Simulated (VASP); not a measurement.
# Ta7P8 (a cell with a defect) in VASP: further runs

The runs below take Ta7P8 (a cell with a defect) through single point, with PBE.

All numbers are computed with VASP 6.6.1; they aren't measurements. Logs are shortened: lines on timing, memory, paths and dates and some standing lists are left out, and cuts for length are marked.

### 1 The structure

The cell holds a defect, 15 atoms: a = 6.599 Å, b = 6.599 Å, c = 6.106 Å, α = 74.33°, β = 74.33°, γ = 90.00°.

### 2 Single point, PBE

INCAR reads:

```
PREC     = Accurate       # precision mode
ENCUT    = 520            # plane-wave cutoff, eV
EDIFF    = 1E-6           # SCF threshold, eV
ISMEAR   = -1             # smearing method
SIGMA    = 0.1            # smearing width, eV
LREAL    = F              # projectors in reciprocal space
LASPH    = T              # aspherical terms in the spheres
NELM     = 100            # most SCF steps
ALGO     = Normal         # electronic algorithm
ISIF     = 2              # what is computed and relaxed
LWAVE    = F              # write WAVECAR
LCHARG   = F              # write CHGCAR
GGA      = PE             # functional
NBANDS   = 72             # bands
```

KPOINTS reads:

```
regular mesh
0
Gamma
  2 2 3
```

POSCAR reads:

```
Ta7P8
1.0
    0.0000000000      6.5991400000      0.0000000000
    6.5991400000      0.0000000000      0.0000000000
    1.6497850000      1.6497850000     -5.6429580000
Ta P
7 8
Direct
   -0.0294272237     -0.0349806746      0.1132519505
   -0.0540293069      0.1324845419      0.6027051770
   -0.0176732266      0.4735557820      0.0793158482
    0.3652562896      0.5865110288      0.5927254819
    0.4757978738     -0.0390686088      0.1025692553
    0.4810743933      0.4816311325      0.0755357385
    0.8444165575      0.6009528637      0.5919758751
    0.2694902650      0.2506999378     -0.0849607599
    0.1539837442      0.4554442375      0.3830618622
    0.2694726791      0.7843859860     -0.1063319982
    0.1540341992      0.8821416496      0.4378769078
    0.7589693256      0.2565296137     -0.0631232768
    0.6529135403      0.3717196272      0.4238037923
    0.7759878697      0.7741559643     -0.0814388482
    0.6350472341      0.9036061675      0.4427039861
```

Potentials or basis: VASP PAW PBE potentials, release 64 (Ta_pv, P).

Launch:

```console
$ cat potpaw_PBE.64/Ta_pv/POTCAR potpaw_PBE.64/P/POTCAR > POTCAR
$ mpirun -np 1 vasp_std > vasp.out
```

OUTCAR:

```text
PREC = Accurate
   ENCUT = 520
   EDIFF = 1E-6
   ISMEAR = -1
   LREAL = F
   LASPH = T
   NELM = 100
   ISIF = 2
   GGA = PE

 ion  position               nearest neighbor table
   1  0.971  0.965  0.113-  15 2.50  14 2.51   8 2.53  11 2.53  12 2.55  10 2.56   2 3.06   7 3.15
                             5 3.28   3 3.30   3 3.31   5 3.32   2 3.42
   2  0.946  0.132  0.603-   9 2.38  11 2.40  12 2.43  14 2.63  13 2.76  15 3.05   1 3.06   7 3.15
                             3 3.32   1 3.42   7 3.59
   3  0.982  0.474  0.079-   9 2.40  12 2.52  13 2.52  14 2.53   8 2.56  10 2.58   7 3.24   4 3.24
                             6 3.29   1 3.30   1 3.31   6 3.31   2 3.32   7 3.35
   4  0.365  0.587  0.593-   9 2.43  10 2.48   8 2.48  11 2.52  13 2.53  15 2.54   6 3.14   7 3.16
                             5 3.23   3 3.24   6 3.30   7 3.44
   5  0.476  0.961  0.103-  11 2.46  12 2.50  14 2.50  15 2.51   8 2.55  10 2.57   6 3.21   4 3.23
                             1 3.28   1 3.32   6 3.40
   6  0.481  0.482  0.076-   9 2.42  12 2.48  14 2.53   8 2.60  13 2.61  10 2.61   4 3.14   7 3.16
                             5 3.21   3 3.29   4 3.30   3 3.31   5 3.40
   7  0.844  0.601  0.592-   9 2.44  14 2.50  15 2.53  13 2.55  11 2.55  12 2.59   1 3.15   2 3.15
                             4 3.16   6 3.16   3 3.24   3 3.35   4 3.44   2 3.59
   8  0.269  0.251  0.915-   4 2.48   1 2.53   5 2.55   3 2.56   6 2.60
   9  0.154  0.455  0.383-   2 2.38   3 2.40   6 2.42   4 2.43   7 2.44  11 2.92
  10  0.269  0.784  0.894-   4 2.48   1 2.56   5 2.57   3 2.58   6 2.61
  11  0.154  0.882  0.438-   2 2.40   5 2.46   4 2.52   1 2.53   7 2.55   9 2.92
  12  0.759  0.257  0.937-   2 2.43   6 2.48   5 2.50   3 2.52   1 2.55   7 2.59
  13  0.653  0.372  0.424-   3 2.52   4 2.53   7 2.55   6 2.61   2 2.76
  14  0.776  0.774  0.919-   7 2.50   5 2.50   1 2.51   3 2.53   6 2.53   2 2.63
  15  0.635  0.904  0.443-   1 2.50   5 2.51   7 2.53   4 2.54   2 3.05

  LATTYP: Found a base centered monoclinic cell.
 ALAT       =     9.3325932880
 B/A-ratio  =     1.0000000000
 C/A-ratio  =     0.6542952935
 COS(beta)  =    -0.3820904758

  Lattice vectors:

 A1 = (   0.0000000000,  -6.5991400000,   0.0000000000)
 A2 = (  -6.5991400000,   0.0000000000,   0.0000000000)
 A3 = (   1.6497850000,   1.6497850000,  -5.6429580000)

Analysis of symmetry for initial positions (statically):
=====================================================================
 Subroutine PRICEL returns:
 Original cell was already a primitive cell.

 Routine SETGRP: Setting up the symmetry group for a
 base centered monoclinic supercell.

 Subroutine GETGRP returns: Found  1 space group operations
 (whereof  1 operations were pure point group operations)
 out of a pool of  4 trial point group operations.

The static configuration has the point symmetry C_1 .

Analysis of symmetry for dynamics (positions and initial velocities):
=====================================================================
 Subroutine PRICEL returns:
 Original cell was already a primitive cell.

 Routine SETGRP: Setting up the symmetry group for a
 base centered monoclinic supercell.

 Subroutine GETGRP returns: Found  1 space group operations
 (whereof  1 operations were pure point group operations)
 out of a pool of  4 trial point group operations.

The dynamic configuration has the point symmetry C_1 .

 Subroutine INISYM returns: Found  1 space group operations
 (whereof  1 operations are pure point group operations),
 and found     1 'primitive' translations

----------------------------------------------------------------------------------------

                                     Primitive cell

  volume of cell :     245.7432

  direct lattice vectors                    reciprocal lattice vectors
     0.000000000  6.599140000  0.000000000     0.000000000  0.151534897  0.044303006
     6.599140000  0.000000000  0.000000000     0.151534897  0.000000000  0.044303006
     1.649785000  1.649785000 -5.642958000     0.000000000  0.000000000 -0.177212022

  length of vectors
     6.599140000  6.599140000  6.106271864     0.157878375  0.157878375  0.177212022

  position of ions in fractional coordinates (direct lattice)
     0.970572776  0.965019325  0.113251951
     0.945970693  0.132484542  0.602705177
     0.982326773  0.473555782  0.079315848
     0.365256290  0.586511029  0.592725482
     0.475797874  0.960931391  0.102569255
[... 45 lines left out ...]
     0.078939188  0.078939188  0.059070674

  Shift w.r.t. Gamma in fractional coordinates (k-lattice)
     0.000000000  0.000000000  0.000000000

 Subroutine IBZKPT returns following result:
 ===========================================

 Found      8 irreducible k-points:

 Following reciprocal coordinates:
            Coordinates               Weight
  0.000000  0.000000  0.000000      1.000000
  0.500000  0.000000 -0.000000      1.000000
  0.000000  0.500000 -0.000000      1.000000
  0.500000  0.500000 -0.000000      1.000000
  0.000000  0.000000  0.333333      2.000000
  0.500000  0.000000  0.333333      2.000000
  0.000000  0.500000 -0.333333      2.000000
  0.500000  0.500000  0.333333      2.000000
   k-points           NKPTS =      8   k-points in BZ     NKDIM =      8   number of bands    NBANDS=     72
   number of dos      NEDOS =    301   number of ions     NIONS =     15
   total plane-waves  NPLWV = 120000
   dimension x,y,z NGX =    50 NGY =   50 NGZ =   48
   dimension x,y,z NGXF=   100 NGYF=  100 NGZF=   96
   ions per type =               7   8
   NGX,Y,Z   is equivalent  to a cutoff of  12.60, 12.60, 13.07 a.u.
   NGXF,Y,Z  is equivalent  to a cutoff of  25.19, 25.19, 26.14 a.u.
 SYSTEM =  unknown system
   PREC   = accura    normal or accurate (medium, high low for compatibility)
   ISTART =      0    job   : 0-new  1-cont  2-samecut
   ICHARG =      2    charge: 1-file 2-atom 10-const
   ISPIN  =      1    spin polarized calculation?
   LNONCOLLINEAR =      F non collinear calculations
   LSORBIT =      F    spin-orbit coupling
   LASPH  =      T    aspherical Exc in radial PAW
   ENCUT  =  520.0 eV  38.22 Ry    6.18 a.u.  12.27 12.27 11.35*2*pi/ulx,y,z
   NELM   =    100;   NELMIN=  2; NELMDL= -5     # of ELM steps
   EDIFF  = 0.1E-05   stopping-criterion for ELM
   LREAL  =      F    real-space projection
   EDIFFG = 0.1E-04   stopping-criterion for IOM
   NSW    =      0    number of steps for IOM
   IBRION =     -1    ionic relax: 0-MD 1-quasi-New 2-CG
   NFREE  =      0    steps in history (QN), initial steepest desc. (CG)
   ISIF   =      2    stress and relaxation
   ISYM   =      2    0-nonsym 1-usesym 2-fastsym
   POTIM  = 0.5000    time-step for ionic-motion
   TEBEG  =    0.0;   TEEND  =   0.0 temperature during run
   PSTRESS=    0.0 pullay stress
   NELECT =     117.0000    total number of electrons
   NUPDOWN=      -1.0000    fix difference up-down
   EMIN   =  10.00;   EMAX   =-10.00  energy-range for DOS
   EFERMI =   0.00;   METHOD = LEGACY
   ISMEAR =    -1;   SIGMA  =   0.10  broadening in eV -4-tet -1-fermi 0-gaus
   EFERMI_NEDOS =   21; number of points for ismear=-14 and -15
   IALGO  =     38    algorithm
   IMIX   =      4    mixing-type and parameters
     AMIX     =   0.40;   BMIX     =  1.00
     AMIX_MAG =   1.60;   BMIX_MAG =  1.00
  volume/ion in A,a.u.               =      16.38       110.56
  Fermi-wavevector in a.u.,A,eV,Ry     =   1.278330  2.415693 22.233653  1.634127
  Thomas-Fermi vector in A             =   2.410879
   LORBIT       =      0    0 simple, 1 ext, 2 COOP (PROOUT), +10 PAW based schemes
   GGA     = PE    functional components
   LHFCALC =     F    Hartree Fock is set to
   AEXX    =    0.0000 exact exchange contribution
   IVDW    =     0    specifies the selected vdW correction
   LEPSILON=     F    determine dielectric tensor
   LRPA    =     F    only Hartree local field effects (RPA)
 non-spin polarized calculation
  energy-cutoff  :      520.00
  volume of cell :      245.74
 maximum number of plane-waves:      6629
 NGX is ok and might be reduce to    50
   NGX = 25   NGY = 25   NGZ = 23

 number of electron     117.0000002 magnetization

 Free energy of the ion-electron system (eV)
  ---------------------------------------------------
  ext. energy  EPLUGINS =         0.00000000
  ---------------------------------------------------
  free energy    TOTEN  =      -134.52823340 eV

  energy without entropy =     -134.32577523  energy(sigma->0) =     -134.42700431

 E-fermi :   7.3584     XC(G=0): -11.8041

 val. band max:        7.3246192781   @ k =   0.5000   0.5000  -0.0000
 cond. band min:       7.3743558325   @ k =   0.0000   0.0000   0.0000
 fundamental gap:      0.0497365544
 Fermi energy:         7.3584086737

 k-point     1 :       0.0000    0.0000    0.0000
  band No.  band energies     occupation
      1     -27.5140      2.00000
      2     -27.4502      2.00000
      3     -27.3924      2.00000
      4     -27.3655      2.00000
      5     -27.3438      2.00000
      6     -27.3245      2.00000
[... 573 lines left out ...]
     69       9.9620      0.00000
     70      10.1340      0.00000
 [bands above 70 left out]

------------------------ aborting loop because EDIFF is reached ----------------------------------------

  FORCE on cell =-STRESS in cart. coord.  units (eV):
  Direction    XX          YY          ZZ          XY          YZ          ZX
  --------------------------------------------------------------------------------------
  -------------------------------------------------------------------------------------
  Total       10.5335545      4.8904069     11.0077512     -1.8820644      5.2067740     -1.2952903
  in kB       68.6758475     31.8840938     71.7674778    -12.2705366     33.9467189     -8.4449325
  external PRESSURE =      57.4424730 kB  Pullay stress =       0.0000000 kB

 VOLUME and BASIS-vectors are now :
 -----------------------------------------------------------------------------
  energy-cutoff  :      520.00
  volume of cell :      245.74
      direct lattice vectors                 reciprocal lattice vectors
     0.000000000  6.599140000  0.000000000     0.000000000  0.151534897  0.044303006
     6.599140000  0.000000000  0.000000000     0.151534897  0.000000000  0.044303006
     1.649785000  1.649785000 -5.642958000     0.000000000  0.000000000 -0.177212022

 POSITION                                       TOTAL-FORCE (eV/Angst)
 -----------------------------------------------------------------------------------
      6.55514      6.59179     -0.63908         0.236673      0.191981      0.237798
      1.86862      7.23693     -3.40104        -0.941720     -3.346368      0.949883
      3.25591      6.61337     -0.44758         0.040321      0.315589     -0.093163
      4.84834      3.38825     -3.34472         0.148230      0.194331     -0.031109
      6.51054      3.30907     -0.57879         0.110197      0.198277      0.146978
      3.30297      3.29930     -0.42624         0.172927      0.134442     -0.181000
      4.94241      6.54906     -3.34050         0.227410      0.298114     -0.015747
      3.16402      3.28802     -5.16353         0.206664      0.327443      0.034002
      3.63751      1.64813     -2.16160        -0.602217      0.183933     -0.459972
      6.65063      3.25265     -5.04293        -0.095324      0.123459     -0.111900
      6.54378      1.73890     -2.47092        -0.016733      0.318655      0.156737
      3.23852      6.55419     -5.28676         0.309759      0.171297     -0.147234
      3.15222      5.00785     -2.39151         0.000417      0.382760     -0.287632
      6.62419      6.63628     -5.18340         0.003471      0.205671     -0.225312
      6.69339      4.92113     -2.49816         0.199926      0.300416      0.027670
 -----------------------------------------------------------------------------------
    total drift:                                0.000204     -0.000090      0.000146

  FREE ENERGIE OF THE ION-ELECTRON SYSTEM (eV)
  ---------------------------------------------------
  free  energy   TOTEN  =      -134.5282333972 eV

  energy  without entropy=     -134.3257752317  energy(sigma->0) =     -134.42700431
```

It took 2.1 min on 1 thread of Intel Xeon 6975P-C (Granite Rapids), shared host; peak memory 0.38 GiB.

Results:

| Quantity | Value |
| --- | --- |
| Free energy | -134.5282 eV |
| Pressure | 5.7 GPa |
| Largest force | 3.604 eV/Å |
| Band gap on the k mesh | none (metal or under the smearing width) |

Forces in eV/Å, atoms in the order of the input:
```
Ta   0.237  0.192  0.238
Ta  -0.942 -3.346  0.950
Ta   0.040  0.316 -0.093
Ta   0.148  0.194 -0.031
Ta   0.110  0.198  0.147
Ta   0.173  0.134 -0.181
Ta   0.227  0.298 -0.016
P    0.207  0.327  0.034
P   -0.602  0.184 -0.460
P   -0.095  0.123 -0.112
P   -0.017  0.319  0.157
P    0.310  0.171 -0.147
P    0.000  0.383 -0.288
P    0.003  0.206 -0.225
P    0.200  0.300  0.028
```

Stress tensor (GPa, compression positive):
```
 6.87 -1.23 -0.84
-1.23  3.19  3.39
-0.84  3.39  7.18
```

Levels at points of the mesh, in eV from the Fermi level:
| k point | band 55 | band 56 | band 57 | band 58 | band 59 | band 60 | band 61 | band 62 |
| --- | --- | --- | --- | --- | --- | --- | --- | --- |
| (0.00, 0.00, 0.00) | -1.14 | -0.73 | -0.54 | -0.26 | 0.02 | 0.49 | 0.65 | 0.92 |
| (0.50, 0.00, 0.00) | -0.97 | -0.72 | -0.49 | -0.44 | -0.20 | 0.47 | 0.84 | 0.90 |
| (0.00, 0.50, 0.00) | -1.11 | -0.64 | -0.47 | -0.34 | -0.22 | 0.24 | 0.33 | 0.69 |
| (0.50, 0.50, 0.00) | -0.80 | -0.62 | -0.55 | -0.39 | -0.03 | 0.19 | 0.47 | 0.75 |

Caveat: the k mesh is coarse (spacing up to 0.50 Å⁻¹), so the values aren't converged.

### 3 Single point, PBE

INCAR reads:

```
SYSTEM = Ta7P8
  ALGO = Fast
  EDIFF = 1E-6
  ENCUT = 520
  GGA = PE
  ISIF = 2
  ISMEAR = -1
  LASPH = .TRUE.
  LCHARG = .FALSE.
  LREAL = .FALSE.
  LWAVE = .FALSE.
  NBANDS = 72
  NELM = 80
  PREC = Accurate
  SIGMA = 0.1
```

KPOINTS reads:

```
k-points
0
G
  2 2 3
  0 0 0
```

POSCAR reads:

```
Ta7P8
1.0
    0.0000000000      6.5991400000      0.0000000000
    6.5991400000      0.0000000000      0.0000000000
    1.6497850000      1.6497850000     -5.6429580000
Ta P
7 8
Direct
   -0.0220022414     -0.0200872949      0.0954269020
   -0.1483387010      0.1043733191      0.5859150467
   -0.0159535362      0.4717165238      0.0896047782
    0.3524628692      0.6022549633      0.5881440195
    0.4731782731     -0.0307070816      0.0964788326
    0.4703585471      0.4843646145      0.0914265178
    0.8513219779      0.6041905335      0.5874178046
    0.2792584702      0.2680721641     -0.0895509057
    0.1423588601      0.3872081889      0.4299493280
    0.2684844212      0.7772713237     -0.0935984283
    0.1440834072      0.9008030706      0.4295810814
    0.7602960108      0.2654754736     -0.0730512260
    0.6440502555      0.3906229907      0.4204615735
    0.7733760539      0.7723209164     -0.0759922367
    0.6396882554      0.9015916246      0.4283416605
```

Potentials or basis: VASP PAW PBE potentials, release 64 (Ta_pv, P).

Launch:

```console
$ cat potpaw_PBE.64/Ta_pv/POTCAR potpaw_PBE.64/P/POTCAR > POTCAR
$ mpirun -np 1 vasp_std > vasp.out
```

Wall time 1.9 min (1 thread of Intel Xeon 6975P-C (Granite Rapids), shared host); peak memory 0.38 GiB.

The run converged. Its results:

```yaml
Free_energy: -136.7307 eV
Pressure: 4.6 GPa
Largest_force: 0.007 eV/Å
Band_gap_on_the_k_mesh: none (metal or under the smearing width)
```

Forces on the atoms (eV/Å):
```
Ta  -0.001  0.001  0.000
Ta  -0.002  0.001 -0.002
Ta   0.001  0.000  0.002
Ta   0.000 -0.002 -0.006
Ta   0.002 -0.001  0.002
Ta  -0.004 -0.001 -0.002
Ta   0.000 -0.001  0.003
P   -0.005  0.000  0.004
P   -0.001  0.001  0.000
P    0.005  0.000  0.002
P    0.002  0.005 -0.001
P    0.003  0.000  0.000
P   -0.001  0.001  0.000
P   -0.002  0.001 -0.004
P    0.003 -0.005  0.003
```

Stress tensor (GPa, compression positive):
```
 4.99  0.41 -0.34
 0.41  5.35  0.14
-0.34  0.14  3.58
```

Levels at points of the mesh, in eV from the Fermi level:
```tsv
k point	band 57	band 58	band 59	band 60	band 61	band 62
(0.00, 0.00, 0.00)	-0.61	-0.35	-0.09	0.34	0.95	0.99
(0.50, 0.00, 0.00)	-0.58	-0.44	-0.07	0.68	0.82	1.06
(0.00, 0.50, 0.00)	-0.35	-0.22	-0.19	0.04	0.66	0.77
(0.50, 0.50, 0.00)	-0.43	-0.06	0.15	0.26	0.54	1.01
```

Caveat: the k mesh is coarse (spacing up to 0.50 Å⁻¹), so the values aren't converged. Spin-orbit coupling is left out, which matters for the levels of Ta.
